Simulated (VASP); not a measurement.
# CoPd (R-3m) in VASP: a series of runs, part 2 of 2

VASP 6.6.1. Earlier steps stand in the parts before.

## Step 4: Single point, PBEsol, collinear spin, ferromagnetic start

This run uses another cell than the first one, of 14.28 Å³/atom.

INCAR

```
SYSTEM = CoPd
PREC     = Accurate       ! precision mode
ENCUT    = 520            ! plane-wave cutoff, eV
EDIFF    = 1E-6           ! SCF threshold, eV
ISMEAR   = -1             ! smearing method
SIGMA    = 0.1            ! smearing width, eV
LREAL    = .FALSE.        ! projectors in reciprocal space
LASPH    = .TRUE.         ! aspherical terms in the spheres
NELM     = 150            ! most SCF steps
ALGO     = Normal         ! electronic algorithm
ISIF     = 2              ! what is computed and relaxed
LWAVE    = .FALSE.        ! write WAVECAR
LCHARG   = .FALSE.        ! write CHGCAR
ISPIN    = 2              ! spin polarisation
MAGMOM   = 3.2 0          ! initial moments
LORBIT   = 11             ! projections on sites
LMAXMIX  = 4              ! l up to which the mixer works
GGA      = PS             ! functional
NBANDS   = 20             ! bands
```

KPOINTS

```
regular mesh
0
G
  12 12 12
  0 0 0
```

POSCAR

```
CoPd
1.0
    1.3723306061      0.7923154505      4.3781352583
   -1.3723306061      0.7923154505      4.3781352583
    0.0000000000     -1.5846308907      4.3781352583
Co Pd
1 1
Direct
    0.0000000000      0.0000000000      0.0000000000
    0.5000000000      0.5000000000      0.5000000000
```

Potentials or basis: VASP PAW PBE potentials, release 64 (Co, Pd).

The run is started by

```
$ cat potpaw_PBE.64/Co/POTCAR potpaw_PBE.64/Pd/POTCAR > POTCAR
$ mpirun -np 1 vasp_std > vasp.out
```

OUTCAR:

```text
SYSTEM = CoPd
   PREC = Accurate
   ENCUT = 520
   EDIFF = 1E-6
   ISMEAR = -1
   LREAL = .FALSE.
   LASPH = .TRUE.
   NELM = 150
   ISIF = 2
   ISPIN = 2
   LORBIT = 11
   GGA = PS

 ion  position               nearest neighbor table
   1  0.000  0.000  0.000-   2 2.70   2 2.70   2 2.70   2 2.70   2 2.70   2 2.70
   2  0.500  0.500  0.500-   1 2.70   1 2.70   1 2.70   1 2.70   1 2.70   1 2.70

  LATTYP: Found a trigonal (rhomboedric) cell.
 ALAT       =     4.6560845574
 COS(alpha) =     0.8262576152

  Lattice vectors:

 A1 = (   1.3723306061,   0.7923154505,   4.3781352583)
 A2 = (  -1.3723306061,   0.7923154505,   4.3781352583)
 A3 = (   0.0000000000,  -1.5846308907,   4.3781352583)

Analysis of symmetry for initial positions (statically):
=====================================================================
 Subroutine PRICEL returns:
 Original cell was already a primitive cell.

 Routine SETGRP: Setting up the symmetry group for a
 trigonal (rhombohedral) supercell.
[... 750 lines left out ...]
      4       5.7915      1.00000
      5       6.9131      1.00000
      6       6.9131      1.00000
[... 541 lines left out ...]
     19      30.3140      0.00000
     20      32.0787      0.00000

 [... further k-points ...]

------------------------ aborting loop because EDIFF is reached ----------------------------------------

  FORCE on cell =-STRESS in cart. coord.  units (eV):
  Direction    XX          YY          ZZ          XY          YZ          ZX
  --------------------------------------------------------------------------------------
  -------------------------------------------------------------------------------------
  Total       -3.2070700     -3.2070701     -3.1004042      0.0000000     -0.0000000     -0.0000000
  in kB     -179.8960926   -179.8960937   -173.9128239      0.0000000     -0.0000001     -0.0000000
  external PRESSURE =    -177.9016701 kB  Pullay stress =       0.0000000 kB

 VOLUME and BASIS-vectors are now :
 -----------------------------------------------------------------------------
  energy-cutoff  :      520.00
  volume of cell :       28.56
      direct lattice vectors                 reciprocal lattice vectors
     1.372330606  0.792315450  4.378135258     0.364343692  0.210353928  0.076135915
    -1.372330606  0.792315450  4.378135258    -0.364343692  0.210353928  0.076135915
     0.000000000 -1.584630891  4.378135258     0.000000000 -0.420707856  0.076135915

 POSITION                                       TOTAL-FORCE (eV/Angst)
 -----------------------------------------------------------------------------------
      0.00000      0.00000      0.00000         0.000000      0.000000     -0.000000
      0.00000      0.00000      6.56720        -0.000000     -0.000000      0.000000
 -----------------------------------------------------------------------------------
    total drift:                                0.000000     -0.000000      0.000000

  FREE ENERGIE OF THE ION-ELECTRON SYSTEM (eV)
  ---------------------------------------------------
  free  energy   TOTEN  =       -13.3208232006 eV

  energy  without entropy=      -13.2293681068  energy(sigma->0) =      -13.27509565

 total charge

# of ion       s       p       d       tot
------------------------------------------
    1        0.399   0.345   7.139   7.883
    2        0.499   0.505   8.442   9.445
--------------------------------------------------
tot          0.898   0.850  15.580  17.329

 magnetization (x)

# of ion       s       p       d       tot
------------------------------------------
    1       -0.005  -0.020   1.999   1.974
    2       -0.010  -0.037   0.313   0.266
--------------------------------------------------
tot         -0.015  -0.057   2.312   2.241
```

OSZICAR:

```text
N       E                     dE             d eps       ncg     rms          rms(c)
DAV:   1     0.101515076322E+03    0.10152E+03   -0.84052E+03 15448   0.104E+03
DAV:   2    -0.114928877611E+02   -0.11301E+03   -0.10194E+03 15628   0.227E+02
DAV:   3    -0.154763009899E+02   -0.39834E+01   -0.38926E+01 17508   0.500E+01
DAV:   4    -0.155371147563E+02   -0.60814E-01   -0.60768E-01 18200   0.529E+00
DAV:   5    -0.155390753727E+02   -0.19606E-02   -0.19605E-02 18696   0.965E-01    0.156E+01
DAV:   6    -0.265102947489E+02   -0.10971E+02   -0.27333E+01 17176   0.114E+02    0.397E+01
DAV:   7    -0.133536801634E+02    0.13157E+02   -0.93110E+00 18804   0.616E+01    0.384E+00
DAV:   8    -0.133502678060E+02    0.34124E-02   -0.72830E-01 18580   0.127E+01    0.285E+00
DAV:   9    -0.133271148692E+02    0.23153E-01   -0.40645E-02 21100   0.328E+00    0.115E+00
DAV:  10    -0.133213496879E+02    0.57652E-02   -0.90688E-03 22660   0.187E+00    0.427E-01
DAV:  11    -0.133209389502E+02    0.41074E-03   -0.26224E-03 21480   0.100E+00    0.177E-01
DAV:  12    -0.133208176895E+02    0.12126E-03   -0.14338E-04 20256   0.125E-01    0.718E-02
DAV:  13    -0.133208249131E+02   -0.72236E-05   -0.17633E-05 19124   0.733E-02    0.383E-02
DAV:  14    -0.133208237991E+02    0.11141E-05   -0.24190E-06 13528   0.163E-02    0.206E-02
DAV:  15    -0.133208232006E+02    0.59844E-06   -0.84163E-07  8656   0.185E-02
   1 F= -.13320823E+02 E0= -.13275096E+02  d E =-.914551E-01  mag=     2.2060
```

stdout:

```text
POSCAR found type information on POSCAR CoPd
 POSCAR found :  2 types and       2 ions
 scaLAPACK will be used
 -----------------------------------------------------------------------------
|                                                                             |
|                                                                             |
|     You enforced a specific xc type in the INCAR file but a different       |
|     I HOPE YOU KNOW WHAT YOU ARE DOING!                                     |
|                                                                             |
 -----------------------------------------------------------------------------

 LDA part: xc-table for (Slater+PW92), standard interpolation
 POSCAR, INCAR and KPOINTS ok, starting setup
 FFT: planning ... GRIDC
 FFT: planning ... GRID_SOFT
 FFT: planning ... GRID
 WAVECAR not read
 entering main loop
```

Wall time 2.6 min (1 thread of Intel Xeon 6975P-C (Granite Rapids), shared host); peak memory 0.37 GiB.

Results:

| Quantity | Value |
| --- | --- |
| Free energy | -13.3208 eV |
| Pressure | -17.8 GPa |
| Net moment | 2.21 μB per cell |
| Site moments | Co +1.97; Pd +0.27 μB |
| Valence electrons inside the program's atomic spheres | Co 7.88; Pd 9.45 |

Caveat: the cell stands under tension; the PAW data sets were made with another functional, which shifts forces and pressure a little.

## Step 5: Summary

```csv
cell,gap on the mesh (eV),pressure (GPa),moment (μB)
"a = 4.597 Å, angles 34.3°, 2 atoms",none,-13.0,2.18
"a = 4.627 Å, angles 34.3°, 2 atoms",none,-15.5,2.19
"a = 4.656 Å, angles 34.3°, 2 atoms",none,-17.8,2.21
```

Alike in all rows: task single point; level PBEsol; potentials or basis VASP PAW PBE potentials, release 64 (Co, Pd); spin collinear, ferromagnetic start; k mesh 12 × 12 × 12; cutoff (eV) 520; smearing fermi-dirac 0.1 eV.

Caveats: the cell stands under tension; the PAW data sets were made with another functional, which shifts forces and pressure a little.

Absolute energies hang on the potentials; compare differences alone.
